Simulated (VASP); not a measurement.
# Bi2PdPt (P-3m1) in VASP: a series of runs, part 2 of 2

VASP 6.6.1. Earlier steps stand in the parts before.

## 3. Single point, r2SCAN

This run uses another cell than the first one, of 23.74 Å³/atom.

File POSCAR:

```
Bi2PdPt
1.0
    4.3859589539      0.0000000000      0.0000000000
   -2.1929794769      3.7983518286      0.0000000000
    0.0000000000      0.0000000000      5.6999486873
Bi Pd Pt
2 1 1
Direct
    0.3333333333      0.6666666667      0.2448810000
    0.6666666667      0.3333333333      0.7551190000
    0.0000000000      0.0000000000      0.5000000000
    0.0000000000      0.0000000000      0.0000000000
```

File INCAR.step1:

```
SYSTEM = Bi2PdPt
PREC = Accurate
ENCUT = 520
ISMEAR = -1
SIGMA = 0.1
LREAL = .FALSE.
LASPH = .TRUE.
NELM = 80
NBANDS = 33
GGA = PE
ALGO = Normal
EDIFF = 1E-4
LWAVE = .TRUE.
LCHARG = .FALSE.
```

File INCAR.step2:

```
SYSTEM = Bi2PdPt
PREC = Accurate
ENCUT = 520
EDIFF = 1E-7
ISMEAR = -1
SIGMA = 0.1
LREAL = .FALSE.
LASPH = .TRUE.
NELM = 80
ALGO = Normal
ISIF = 2
LWAVE = .FALSE.
LCHARG = .FALSE.
METAGGA = R2SCAN
LMIXTAU = .TRUE.
NBANDS = 33
ISTART = 1
```

File KPOINTS:

```
regular mesh
0
G
  6 6 4
  0 0 0
```

Potentials or basis: VASP PAW PBE potentials, release 64 (Bi_d, Pd, Pt).

Launch:

```console
$ cat potpaw_PBE.64/Bi_d/POTCAR potpaw_PBE.64/Pd/POTCAR potpaw_PBE.64/Pt/POTCAR > POTCAR
$ cp INCAR.step1 INCAR
$ mpirun -np 1 vasp_std > vasp.out
$ cp INCAR.step2 INCAR
$ mpirun -np 1 vasp_std > vasp.out
```

OUTCAR:

```text
SYSTEM = Bi2PdPt
   PREC = Accurate
   ENCUT = 520
   EDIFF = 1E-7
   ISMEAR = -1
   LREAL = .FALSE.
   LASPH = .TRUE.
   NELM = 80
   ISIF = 2
   METAGGA = R2SCAN
   ISTART = 1

 ion  position               nearest neighbor table
   1  0.333  0.667  0.245-   4 2.89   4 2.89   4 2.89   3 2.92   3 2.92   3 2.92   2 3.77   2 3.77
                             2 3.77   2 3.86   2 3.86   2 3.86
   2  0.667  0.333  0.755-   4 2.89   4 2.89   4 2.89   3 2.92   3 2.92   3 2.92   1 3.77   1 3.77
                             1 3.77   1 3.86   1 3.86   1 3.86
   3  0.000  0.000  0.500-   4 2.85   4 2.85   1 2.92   2 2.92   2 2.92   1 2.92   2 2.92   1 2.92

   4  0.000  0.000  0.000-   3 2.85   3 2.85   1 2.89   2 2.89   2 2.89   1 2.89   2 2.89   1 2.89

  LATTYP: Found a hexagonal cell.
 ALAT       =     4.3859589539
 C/A-ratio  =     1.2995900662

  Lattice vectors:

 A1 = (   4.3859589539,   0.0000000000,   0.0000000000)
 A2 = (  -2.1929794769,   3.7983518286,   0.0000000000)
 A3 = (   0.0000000000,   0.0000000000,   5.6999486873)

Analysis of symmetry for initial positions (statically):
=====================================================================
 Subroutine PRICEL returns:
 Original cell was already a primitive cell.

 Routine SETGRP: Setting up the symmetry group for a
 hexagonal supercell.

 Subroutine GETGRP returns: Found 12 space group operations
 (whereof 12 operations were pure point group operations)
 out of a pool of 24 trial point group operations.

The static configuration has the point symmetry D_3d.

Analysis of symmetry for dynamics (positions and initial velocities):
=====================================================================
 Subroutine PRICEL returns:
 Original cell was already a primitive cell.

 Routine SETGRP: Setting up the symmetry group for a
 hexagonal supercell.

 Subroutine GETGRP returns: Found 12 space group operations
 (whereof 12 operations were pure point group operations)
 out of a pool of 24 trial point group operations.

The dynamic configuration has the point symmetry D_3d.

 Subroutine INISYM returns: Found 12 space group operations
 (whereof 12 operations are pure point group operations),
 and found     1 'primitive' translations

----------------------------------------------------------------------------------------

                                     Primitive cell

  volume of cell :      94.9578

  direct lattice vectors                    reciprocal lattice vectors
     4.385958954  0.000000000  0.000000000     0.228000310  0.131636042  0.000000000
    -2.192979477  3.798351829  0.000000000     0.000000000  0.263272084  0.000000000
     0.000000000  0.000000000  5.699948687     0.000000000  0.000000000  0.175440176

  length of vectors
     4.385958954  4.385958915  5.699948687     0.263272081  0.263272084  0.175440176

  position of ions in fractional coordinates (direct lattice)
     0.333333333  0.666666667  0.244881000
     0.666666667  0.333333333  0.755119000
     0.000000000  0.000000000  0.500000000
     0.000000000  0.000000000  0.000000000

  ion indices of the primitive-cell ions
   primitive index   ion index
[... 24 lines left out ...]
     0.000000000  0.000000000  0.000000000

 Subroutine IBZKPT returns following result:
 ===========================================

 Found     24 irreducible k-points:

 Following reciprocal coordinates:
            Coordinates               Weight
  0.000000  0.000000  0.000000      1.000000
  0.166667  0.000000  0.000000      6.000000
  0.333333 -0.000000  0.000000      6.000000
  0.500000 -0.000000  0.000000      3.000000
  0.166667  0.166667  0.000000      6.000000
  0.333333  0.166667  0.000000     12.000000
[... 16 lines left out ...]
  0.333333  0.166667  0.500000     12.000000
  0.333333  0.333333  0.500000      2.000000
   k-points           NKPTS =     24   k-points in BZ     NKDIM =     24   number of bands    NBANDS=     33
   number of dos      NEDOS =    301   number of ions     NIONS =      4
   total plane-waves  NPLWV =  54432
   dimension x,y,z NGX =    36 NGY =   36 NGZ =   42
   dimension x,y,z NGXF=    72 NGYF=   72 NGZF=   84
   ions per type =               2   1   1
   NGX,Y,Z   is equivalent  to a cutoff of  13.65, 13.65, 12.25 a.u.
   NGXF,Y,Z  is equivalent  to a cutoff of  27.29, 27.29, 24.50 a.u.
 SYSTEM =  Bi2PdPt
   PREC   = accura    normal or accurate (medium, high low for compatibility)
   ISTART =      1    job   : 0-new  1-cont  2-samecut
   ICHARG =      0    charge: 1-file 2-atom 10-const
   ISPIN  =      1    spin polarized calculation?
   LNONCOLLINEAR =      F non collinear calculations
   LSORBIT =      F    spin-orbit coupling
   LASPH  =      T    aspherical Exc in radial PAW
   ENCUT  =  520.0 eV  38.22 Ry    6.18 a.u.   8.15  8.15 10.60*2*pi/ulx,y,z
   NELM   =     80;   NELMIN=  2; NELMDL=  0     # of ELM steps
   EDIFF  = 0.1E-06   stopping-criterion for ELM
   LREAL  =      F    real-space projection
   EDIFFG = 0.1E-05   stopping-criterion for IOM
   NSW    =      0    number of steps for IOM
   IBRION =     -1    ionic relax: 0-MD 1-quasi-New 2-CG
   NFREE  =      0    steps in history (QN), initial steepest desc. (CG)
   ISIF   =      2    stress and relaxation
   ISYM   =      2    0-nonsym 1-usesym 2-fastsym
   POTIM  = 0.5000    time-step for ionic-motion
   TEBEG  =    0.0;   TEEND  =   0.0 temperature during run
   PSTRESS=    0.0 pullay stress
   NELECT =      50.0000    total number of electrons
   NUPDOWN=      -1.0000    fix difference up-down
   EMIN   =  10.00;   EMAX   =-10.00  energy-range for DOS
   EFERMI =   0.00;   METHOD = LEGACY
   ISMEAR =    -1;   SIGMA  =   0.10  broadening in eV -4-tet -1-fermi 0-gaus
   EFERMI_NEDOS =   21; number of points for ismear=-14 and -15
   IALGO  =     38    algorithm
   IMIX   =      4    mixing-type and parameters
     AMIX     =   0.40;   BMIX     =  1.00
     AMIX_MAG =   1.60;   BMIX_MAG =  1.00
  volume/ion in A,a.u.               =      23.74       160.20
  Fermi-wavevector in a.u.,A,eV,Ry     =   1.321969  2.498159 23.777569  1.747602
  Thomas-Fermi vector in A             =   2.451684
   LORBIT       =      0    0 simple, 1 ext, 2 COOP (PROOUT), +10 PAW based schemes
   METAGGA = R2SCAN    functional components
   LHFCALC =     F    Hartree Fock is set to
   AEXX    =    0.0000 exact exchange contribution
   IVDW    =     0    specifies the selected vdW correction
   LEPSILON=     F    determine dielectric tensor
   LRPA    =     F    only Hartree local field effects (RPA)
 non-spin polarized calculation
  energy-cutoff  :      520.00
  volume of cell :       94.96
 maximum number of plane-waves:      2583
 NGX is ok and might be reduce to    36
   NGX = 17   NGY = 17   NGZ = 21

 number of electron      49.9999995 magnetization

 Free energy of the ion-electron system (eV)
  ---------------------------------------------------
  ext. energy  EPLUGINS =         0.00000000
  ---------------------------------------------------
  free energy    TOTEN  =      -192.63186301 eV

  energy without entropy =     -192.56654656  energy(sigma->0) =     -192.59920479

 E-fermi :   8.0974     XC(G=0): -11.8585

 val. band max:        8.0624379588   @ k =   0.3333   0.1667   0.0000
 cond. band min:       8.2507283368   @ k =   0.1667   0.1667   0.2500
 fundamental gap:      0.1882903780
 Fermi energy:         8.0973797411

 k-point     1 :       0.0000    0.0000    0.0000
  band No.  band energies     occupation
      1     -15.4535      2.00000
      2     -15.4535      2.00000
      3     -15.4154      2.00000
      4     -15.4101      2.00000
      5     -15.4101      2.00000
      6     -15.4050      2.00000
[... 853 lines left out ...]
     32      15.0798      0.00000
     33      17.3332      0.00000

------------------------ aborting loop because EDIFF is reached ----------------------------------------

  FORCE on cell =-STRESS in cart. coord.  units (eV):
  Direction    XX          YY          ZZ          XY          YZ          ZX
  --------------------------------------------------------------------------------------
  -------------------------------------------------------------------------------------
  Total       -2.1369515     -2.1369514     -2.1522049     -0.0000000      0.0000000      0.0000000
  in kB      -36.0557512    -36.0557504    -36.3131151     -0.0000000      0.0000000      0.0000000
  external PRESSURE =     -36.1415389 kB  Pullay stress =       0.0000000 kB

 VOLUME and BASIS-vectors are now :
 -----------------------------------------------------------------------------
  energy-cutoff  :      520.00
  volume of cell :       94.96
      direct lattice vectors                 reciprocal lattice vectors
     4.385958954  0.000000000  0.000000000     0.228000310  0.131636042  0.000000000
    -2.192979477  3.798351829  0.000000000     0.000000000  0.263272084  0.000000000
     0.000000000  0.000000000  5.699948687     0.000000000  0.000000000  0.175440176

 POSITION                                       TOTAL-FORCE (eV/Angst)
 -----------------------------------------------------------------------------------
     -0.00000      2.53223      1.39581         0.000000     -0.000000     -0.048011
      2.19298      1.26612      4.30414         0.000000      0.000000      0.048011
      0.00000      0.00000      2.84997        -0.000000      0.000000      0.000000
      0.00000      0.00000      0.00000        -0.000000      0.000000      0.000000
 -----------------------------------------------------------------------------------
    total drift:                                0.000000     -0.000000      0.000000

  FREE ENERGIE OF THE ION-ELECTRON SYSTEM (eV)
  ---------------------------------------------------
  free  energy   TOTEN  =      -192.6318630110 eV

  energy  without entropy=     -192.5665465606  energy(sigma->0) =     -192.59920479
```

Wall time 2.8 min (1 thread of Intel Xeon 6975P-C (Granite Rapids), shared host); peak memory 0.29 GiB.

What came out:

```
Free energy            : -192.6319 eV
Pressure               : -3.6 GPa
Largest force          : 0.048 eV/Å
Band gap on the k mesh : zero (bands 25 and 26 overlap by 3.50 eV)
```

Forces on the atoms (eV/Å):
```
Bi   0.000  0.000 -0.048
Bi   0.000  0.000  0.048
Pd   0.000  0.000  0.000
Pt   0.000  0.000  0.000
```

Caveat: the cell stands under tension; the PAW data sets were made with another functional, which shifts forces and pressure a little; spin-orbit coupling is left out, which moves the levels of the heavy elements.

## 4. Single point, r2SCAN

This run uses another cell than the first one, of 24.42 Å³/atom.

File POSCAR:

```
Bi2PdPt
1.0
    4.4277325057      0.0000000000      0.0000000000
   -2.2138662528      3.8345287853      0.0000000000
    0.0000000000      0.0000000000      5.7542371803
Bi Pd Pt
2 1 1
Direct
    0.3333333333      0.6666666667      0.2448810000
    0.6666666667      0.3333333333      0.7551190000
    0.0000000000      0.0000000000      0.5000000000
    0.0000000000      0.0000000000      0.0000000000
```

File INCAR.step1:

```
SYSTEM = Bi2PdPt
PREC = Accurate ; ENCUT = 520
ISMEAR = -1 ; SIGMA = 0.1
LREAL = .FALSE. ; LASPH = .TRUE.
NELM = 100 ; NBANDS = 33
GGA = PE ; ALGO = Normal
EDIFF = 1E-4 ; LWAVE = .TRUE.
LCHARG = .FALSE.
```

File INCAR.step2:

```
SYSTEM = Bi2PdPt
PREC = Accurate ; ENCUT = 520
EDIFF = 1E-6 ; ISMEAR = -1
SIGMA = 0.1 ; LREAL = .FALSE.
LASPH = .TRUE. ; NELM = 100
ALGO = Normal ; ISIF = 2
LWAVE = .FALSE. ; LCHARG = .FALSE.
METAGGA = R2SCAN ; LMIXTAU = .TRUE.
NBANDS = 33 ; ISTART = 1
```

KPOINTS is that of step 3.

Launch:

```console
$ cat potpaw_PBE.64/Bi_d/POTCAR potpaw_PBE.64/Pd/POTCAR potpaw_PBE.64/Pt/POTCAR > POTCAR
$ cp INCAR.step1 INCAR
$ mpirun -np 1 vasp_std > vasp.out
$ cp INCAR.step2 INCAR
$ mpirun -np 1 vasp_std > vasp.out
```

It took 2.4 min on 1 thread of Intel Xeon 6975P-C (Granite Rapids), shared host; peak memory 0.3 GiB.

The run converged. Its results:

| Property | Result |
| --- | --- |
| Free energy | -192.5502 eV |
| Pressure | -6.0 GPa |
| Largest force | 0.102 eV/Å |
| Band gap on the k mesh | zero (bands 25 and 26 overlap by 3.38 eV) |

Forces in eV/Å, atoms in the order of the input:
```
Bi   0.000  0.000 -0.102
Bi   0.000  0.000  0.102
Pd   0.000  0.000  0.000
Pt   0.000  0.000  0.000
```

Stress tensor (GPa, compression positive):
```
-5.98  0.00  0.00
 0.00 -5.98  0.00
 0.00  0.00 -6.07
```

Levels at points of the mesh, in eV from the Fermi level:
| k point | band 23 | band 24 | band 25 | band 26 | band 27 | band 28 |
| --- | --- | --- | --- | --- | --- | --- |
| (0.00, 0.00, 0.00) | 0.40 | 0.57 | 0.57 | 2.34 | 2.75 | 3.04 |
| (0.50, 0.00, 0.00) | -1.92 | -1.82 | -1.71 | -1.36 | 1.82 | 4.10 |
| (0.00, 0.00, 0.50) | -1.47 | -0.96 | 1.98 | 1.98 | 2.61 | 2.61 |
| (0.50, 0.00, 0.50) | -2.44 | -2.23 | 0.40 | 1.07 | 1.25 | 1.36 |

Caveat: the cell stands under tension; the PAW data sets were made with another functional, which shifts forces and pressure a little; spin-orbit coupling is left out, which moves the levels of the heavy elements.

## 5. The runs side by side

```tsv
cell	gap on the mesh (eV)	pressure (GPa)	largest force (eV/Å)
a = 4.343, b = 4.343, c = 5.645 Å, angles 90.0, 90.0, 120.0°, 4 atoms	none	-0.7	0.01
a = 4.386, b = 4.386, c = 5.700 Å, angles 90.0, 90.0, 120.0°, 4 atoms	none	-3.6	0.05
a = 4.428, b = 4.428, c = 5.754 Å, angles 90.0, 90.0, 120.0°, 4 atoms	none	-6.0	0.10
```

Alike in all rows: task single point; level r2SCAN; potentials or basis VASP PAW PBE potentials, release 64 (Bi_d, Pd, Pt); no spin polarisation; k mesh 6 × 6 × 4; cutoff (eV) 520; smearing fermi-dirac 0.1 eV.

Caveats: the PAW data sets were made with another functional, which shifts forces and pressure a little; spin-orbit coupling is left out, which moves the levels of the heavy elements; the cell stands under tension (at least some runs).

Absolute energies hang on the potentials; compare differences alone.

The gap in the log of VASP goes by the Fermi energy; the results here count the filled bands.